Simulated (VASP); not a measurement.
# ScF3 (P4/mmm) in VASP: single point with r2SCAN

Aim: the single point of ScF3 with r2SCAN.

Program: VASP 6.6.1. These are calculated values, not measurements. Logs are shortened: lines on timing, memory, paths and dates and some standing lists are left out, and cuts for length are marked.

### 1 The cell of the first run

It takes space group P4/mmm (No. 123, tetragonal). The conventional cell has a = 3.948 Å, b = 3.948 Å, c = 4.145 Å, α = 90.00°, β = 90.00°, γ = 90.00°. Sc (site symmetry 4/mmm) has 6 F at 1.97 to 2.07 Å within 2.6 Å. Within 2.6 Å of F (site symmetry mmm) lie 2 Sc at 1.97 Å. Within 2.7 Å of F (site symmetry 4/mmm) lie 2 Sc at 2.07 Å.

### 2 Single point, r2SCAN

The input, POSCAR:

```
ScF3
1.0
    3.9477217457      0.0000000000      0.0000000000
    0.0000000000      3.9477217457      0.0000000000
    0.0000000000      0.0000000000      4.1451078329
Sc F
1 3
Direct
    0.0000000000      0.0000000000      0.0000000000
    0.5000000000      0.0000000000      0.0000000000
    0.0000000000      0.5000000000      0.0000000000
    0.0000000000      0.0000000000      0.5000000000
```

The input, INCAR.step1:

```
SYSTEM = ScF3
ALGO = Normal
EDIFF = 1E-4
ENCUT = 520
GGA = PE
ISMEAR = 0
LASPH = .TRUE.
LCHARG = .FALSE.
LREAL = .FALSE.
LWAVE = .TRUE.
NBANDS = 24
NELM = 100
PREC = Accurate
SIGMA = 0.05
```

The input, INCAR.step2:

```
SYSTEM = ScF3
ALGO = Normal
EDIFF = 1E-6
ENCUT = 520
ISIF = 2
ISMEAR = 0
ISTART = 1
LASPH = .TRUE.
LCHARG = .FALSE.
LMIXTAU = .TRUE.
LREAL = .FALSE.
LWAVE = .FALSE.
METAGGA = R2SCAN
NBANDS = 24
NELM = 100
PREC = Accurate
SIGMA = 0.05
```

The input, KPOINTS:

```
k-points
0
G
  6 6 6
  0 0 0
```

Potentials or basis: VASP PAW PBE potentials, release 64 (Sc_sv, F).

Command:

```bash
$ cat potpaw_PBE.64/Sc_sv/POTCAR potpaw_PBE.64/F/POTCAR > POTCAR
$ cp INCAR.step1 INCAR
$ mpirun -np 1 vasp_std > vasp.out
$ cp INCAR.step2 INCAR
$ mpirun -np 1 vasp_std > vasp.out
```

OUTCAR:

```text
SYSTEM = ScF3
   EDIFF = 1E-6
   ENCUT = 520
   ISIF = 2
   ISMEAR = 0
   ISTART = 1
   LASPH = .TRUE.
   LREAL = .FALSE.
   METAGGA = R2SCAN
   NELM = 100
   PREC = Accurate

 ion  position               nearest neighbor table
   1  0.000  0.000  0.000-   2 1.97   3 1.97   3 1.97   2 1.97   4 2.07   4 2.07
   2  0.500  0.000  0.000-   1 1.97   1 1.97
   3  0.000  0.500  0.000-   1 1.97   1 1.97
   4  0.000  0.000  0.500-   1 2.07   1 2.07

  LATTYP: Found a simple tetragonal cell.
 ALAT       =     3.9477217457
 C/A-ratio  =     1.0500000000

  Lattice vectors:

 A1 = (   3.9477217457,   0.0000000000,   0.0000000000)
 A2 = (   0.0000000000,   3.9477217457,   0.0000000000)
 A3 = (   0.0000000000,   0.0000000000,   4.1451078329)

Analysis of symmetry for initial positions (statically):
=====================================================================
 Subroutine PRICEL returns:
 Original cell was already a primitive cell.

 Routine SETGRP: Setting up the symmetry group for a
 simple tetragonal supercell.

 Subroutine GETGRP returns: Found 16 space group operations
 (whereof 16 operations were pure point group operations)
 out of a pool of 16 trial point group operations.

The static configuration has the point symmetry D_4h.

Analysis of symmetry for dynamics (positions and initial velocities):
=====================================================================
 Subroutine PRICEL returns:
 Original cell was already a primitive cell.

 Routine SETGRP: Setting up the symmetry group for a
 simple tetragonal supercell.

 Subroutine GETGRP returns: Found 16 space group operations
 (whereof 16 operations were pure point group operations)
 out of a pool of 16 trial point group operations.

The dynamic configuration has the point symmetry D_4h.

 Subroutine INISYM returns: Found 16 space group operations
 (whereof 16 operations are pure point group operations),
 and found     1 'primitive' translations

----------------------------------------------------------------------------------------

                                     Primitive cell

  volume of cell :      64.5995

  direct lattice vectors                    reciprocal lattice vectors
     3.947721746  0.000000000  0.000000000     0.253310660  0.000000000  0.000000000
     0.000000000  3.947721746  0.000000000     0.000000000  0.253310660  0.000000000
     0.000000000  0.000000000  4.145107833     0.000000000  0.000000000  0.241248247

  length of vectors
     3.947721746  3.947721746  4.145107833     0.253310660  0.253310660  0.241248247

  position of ions in fractional coordinates (direct lattice)
     0.000000000  0.000000000  0.000000000
     0.500000000  0.000000000  0.000000000
     0.000000000  0.500000000  0.000000000
     0.000000000  0.000000000  0.500000000

  ion indices of the primitive-cell ions
   primitive index   ion index
                 1           1
                 2           2
                 3           3
                 4           4

----------------------------------------------------------------------------------------

 KPOINTS: k-points

Automatic generation of k-mesh.
 Grid dimensions read from file:
 generate k-points for:    6    6    6

 Generating k-lattice:

  Cartesian coordinates                     Fractional coordinates (reciprocal lattice)
     0.042218443  0.000000000  0.000000000     0.166666667  0.000000000  0.000000000
     0.000000000  0.042218443  0.000000000     0.000000000  0.166666667  0.000000000
     0.000000000  0.000000000  0.040208041     0.000000000  0.000000000  0.166666667

  Length of vectors
     0.042218443  0.042218443  0.040208041

  Shift w.r.t. Gamma in fractional coordinates (k-lattice)
     0.000000000  0.000000000  0.000000000

 Subroutine IBZKPT returns following result:
 ===========================================

 Found     40 irreducible k-points:

 Following reciprocal coordinates:
            Coordinates               Weight
  0.000000  0.000000  0.000000      1.000000
  0.166667  0.000000  0.000000      4.000000
  0.333333  0.000000  0.000000      4.000000
  0.500000  0.000000  0.000000      2.000000
  0.166667  0.166667  0.000000      4.000000
  0.333333  0.166667  0.000000      8.000000
[... 16 lines left out ...]
  0.333333  0.000000  0.333333      8.000000
  0.500000  0.000000  0.333333      4.000000
 [... further k-points ...]
   k-points           NKPTS =     40   k-points in BZ     NKDIM =     40   number of bands    NBANDS=     24
   number of dos      NEDOS =    301   number of ions     NIONS =      4
   total plane-waves  NPLWV =  28800
   dimension x,y,z NGX =    30 NGY =   30 NGZ =   32
   dimension x,y,z NGXF=    60 NGYF=   60 NGZF=   64
   ions per type =               1   3
   NGX,Y,Z   is equivalent  to a cutoff of  12.63, 12.63, 12.83 a.u.
   NGXF,Y,Z  is equivalent  to a cutoff of  25.27, 25.27, 25.67 a.u.
 SYSTEM =  ScF3
   PREC   = accura    normal or accurate (medium, high low for compatibility)
   ISTART =      1    job   : 0-new  1-cont  2-samecut
   ICHARG =      0    charge: 1-file 2-atom 10-const
   ISPIN  =      1    spin polarized calculation?
   LNONCOLLINEAR =      F non collinear calculations
   LSORBIT =      F    spin-orbit coupling
   LASPH  =      T    aspherical Exc in radial PAW
   ENCUT  =  520.0 eV  38.22 Ry    6.18 a.u.   7.34  7.34  7.71*2*pi/ulx,y,z
   NELM   =    100;   NELMIN=  2; NELMDL=  0     # of ELM steps
   EDIFF  = 0.1E-05   stopping-criterion for ELM
   LREAL  =      F    real-space projection
   EDIFFG = 0.1E-04   stopping-criterion for IOM
   NSW    =      0    number of steps for IOM
   IBRION =     -1    ionic relax: 0-MD 1-quasi-New 2-CG
   NFREE  =      0    steps in history (QN), initial steepest desc. (CG)
   ISIF   =      2    stress and relaxation
   ISYM   =      2    0-nonsym 1-usesym 2-fastsym
   POTIM  = 0.5000    time-step for ionic-motion
   TEBEG  =    0.0;   TEEND  =   0.0 temperature during run
   PSTRESS=    0.0 pullay stress
   NELECT =      32.0000    total number of electrons
   NUPDOWN=      -1.0000    fix difference up-down
   EMIN   =  10.00;   EMAX   =-10.00  energy-range for DOS
   EFERMI =   0.00;   METHOD = LEGACY
   ISMEAR =     0;   SIGMA  =   0.05  broadening in eV -4-tet -1-fermi 0-gaus
   EFERMI_NEDOS =   21; number of points for ismear=-14 and -15
   IALGO  =     38    algorithm
   IMIX   =      4    mixing-type and parameters
     AMIX     =   0.40;   BMIX     =  1.00
     AMIX_MAG =   1.60;   BMIX_MAG =  1.00
  volume/ion in A,a.u.               =      16.15       108.98
  Fermi-wavevector in a.u.,A,eV,Ry     =   1.295334  2.447827 22.829091  1.677891
  Thomas-Fermi vector in A             =   2.426861
   LORBIT       =      0    0 simple, 1 ext, 2 COOP (PROOUT), +10 PAW based schemes
   METAGGA = R2SCAN    functional components
   LHFCALC =     F    Hartree Fock is set to
   AEXX    =    0.0000 exact exchange contribution
   IVDW    =     0    specifies the selected vdW correction
   LEPSILON=     F    determine dielectric tensor
   LRPA    =     F    only Hartree local field effects (RPA)
 non-spin polarized calculation
 Gauss-broadening in eV      SIGMA  =   0.05
  energy-cutoff  :      520.00
  volume of cell :       64.60
 maximum number of plane-waves:      1759
 NGX is ok and might be reduce to    30
   NGX = 15   NGY = 15   NGZ = 15

 number of electron      31.9999978 magnetization

 Free energy of the ion-electron system (eV)
  ---------------------------------------------------
  ext. energy  EPLUGINS =         0.00000000
  ---------------------------------------------------
  free energy    TOTEN  =       -37.53824025 eV

  energy without entropy =      -37.53824025  energy(sigma->0) =      -37.53824025

 E-fermi :  -3.5608     XC(G=0):  -8.6564

 val. band max:       -3.9508821419   @ k =   0.5000   0.5000   0.5000
 cond. band min:       3.0001921037   @ k =   0.0000   0.0000   0.0000
 fundamental gap:      6.9510742456
 Fermi energy:        -3.5607936555

 k-point     1 :       0.0000    0.0000    0.0000
  band No.  band energies     occupation
      1     -51.6150      2.00000
      2     -29.3567      2.00000
      3     -29.3567      2.00000
      4     -29.2437      2.00000
      5     -25.4754      2.00000
      6     -25.2923      2.00000
[... 16 lines left out ...]
     23      12.8937      0.00000
     24      13.2004      0.00000

 k-point     2 :       0.1667    0.0000    0.0000
  band No.  band energies     occupation
      1     -51.6132      2.00000
      2     -29.5441      2.00000
      3     -29.3554      2.00000
      4     -29.2423      2.00000
      5     -25.4018      2.00000
      6     -25.0521      2.00000
[... 16 lines left out ...]
     23      11.6584      0.00000
     24      13.2334      0.00000

 k-point     3 :       0.3333    0.0000    0.0000
  band No.  band energies     occupation
      1     -51.6098      2.00000
      2     -29.8613      2.00000
      3     -29.3526      2.00000
      4     -29.2395      2.00000
      5     -25.3822      2.00000
      6     -24.5943      2.00000
[... 16 lines left out ...]
     23       9.7851      0.00000
     24      13.9199      0.00000

 k-point     4 :       0.5000    0.0000    0.0000
  band No.  band energies     occupation
      1     -51.6081      2.00000
      2     -29.9995      2.00000
      3     -29.3512      2.00000
      4     -29.2381      2.00000
      5     -25.3782      2.00000
      6     -24.5813      2.00000
[... 16 lines left out ...]
     23       8.7282      0.00000
     24      14.3339      0.00000

 k-point     5 :       0.1667    0.1667    0.0000
  band No.  band energies     occupation
      1     -51.6115      2.00000
      2     -29.5448      2.00000
      3     -29.5405      2.00000
      4     -29.2409      2.00000
      5     -25.1414      2.00000
      6     -24.9987      2.00000
[... 16 lines left out ...]
     23      11.7184      0.00000
     24      12.1197      0.00000

 k-point     6 :       0.3333    0.1667    0.0000
  band No.  band energies     occupation
      1     -51.6081      2.00000
      2     -29.8596      2.00000
      3     -29.5397      2.00000
      4     -29.2382      2.00000
      5     -25.0713      2.00000
      6     -24.5901      2.00000
[... 16 lines left out ...]
     23      10.0057      0.00000
     24      12.5698      0.00000
[... 379 lines left out ...]
 k-point    21 :       0.0000    0.0000    0.3333
  band No.  band energies     occupation
      1     -51.6127      2.00000
      2     -29.4991      2.00000
      3     -29.3547      2.00000
      4     -29.3547      2.00000
      5     -25.4603      2.00000
      6     -25.2898      2.00000
[... 16 lines left out ...]
     23       9.3080      0.00000
     24      14.0549      0.00000

 k-point    22 :       0.1667    0.0000    0.3333
  band No.  band energies     occupation
      1     -51.6110      2.00000
      2     -29.5420      2.00000
      3     -29.4975      2.00000
      4     -29.3534      2.00000
      5     -25.3898      2.00000
      6     -25.0450      2.00000
[... 16 lines left out ...]
     23       9.5480      0.00000
     24      12.4900      0.00000

 k-point    23 :       0.3333    0.0000    0.3333
  band No.  band energies     occupation
      1     -51.6075      2.00000
      2     -29.8587      2.00000
      3     -29.4943      2.00000
      4     -29.3506      2.00000
      5     -25.3724      2.00000
      6     -24.4767      2.00000
[... 16 lines left out ...]
     23      10.1459      0.00000
     24      10.6282      0.00000

 k-point    24 :       0.5000    0.0000    0.3333
  band No.  band energies     occupation
      1     -51.6058      2.00000
      2     -29.9969      2.00000
      3     -29.4927      2.00000
      4     -29.3493      2.00000
      5     -25.3689      2.00000
      6     -24.1995      2.00000
[... 16 lines left out ...]
     23       9.3600      0.00000
     24      10.7830      0.00000

 [... further k-points ...]
[... 5 lines left out ...]
  --------------------------------------------------------------------------------------
  -------------------------------------------------------------------------------------
  Total        2.7242548      2.7242548     -2.1276797      0.0000000      0.0000000      0.0000000
  in kB       67.5661867     67.5661867    -52.7701005      0.0000000      0.0000000      0.0000000
  external PRESSURE =      27.4540909 kB  Pullay stress =       0.0000000 kB

 VOLUME and BASIS-vectors are now :
 -----------------------------------------------------------------------------
  energy-cutoff  :      520.00
  volume of cell :       64.60
      direct lattice vectors                 reciprocal lattice vectors
     3.947721746  0.000000000  0.000000000     0.253310660  0.000000000  0.000000000
     0.000000000  3.947721746  0.000000000     0.000000000  0.253310660  0.000000000
     0.000000000  0.000000000  4.145107833     0.000000000  0.000000000  0.241248247

 POSITION                                       TOTAL-FORCE (eV/Angst)
 -----------------------------------------------------------------------------------
      0.00000      0.00000      0.00000         0.000000      0.000000      0.000000
      1.97386      0.00000      0.00000         0.000000      0.000000      0.000000
      0.00000      1.97386      0.00000         0.000000      0.000000      0.000000
      0.00000      0.00000      2.07255         0.000000      0.000000      0.000000
 -----------------------------------------------------------------------------------
    total drift:                                0.000000      0.000000      0.000000

  FREE ENERGIE OF THE ION-ELECTRON SYSTEM (eV)
  ---------------------------------------------------
  free  energy   TOTEN  =       -37.5382402489 eV

  energy  without entropy=      -37.5382402489  energy(sigma->0) =      -37.53824025
```

It took 4.3 min on 1 thread of Intel Xeon Platinum 8259CL at 2.50GHz (Skylake/Cascade Lake), shared host; peak memory 0.2 GiB.

What came out:

```
Free energy            : -37.5382 eV
Pressure               : 2.7 GPa
Band gap on the k mesh : 6.95 eV (least direct gap 7.29 eV)
```

Caveat: the PAW data sets were made with another functional, which shifts forces and pressure a little.
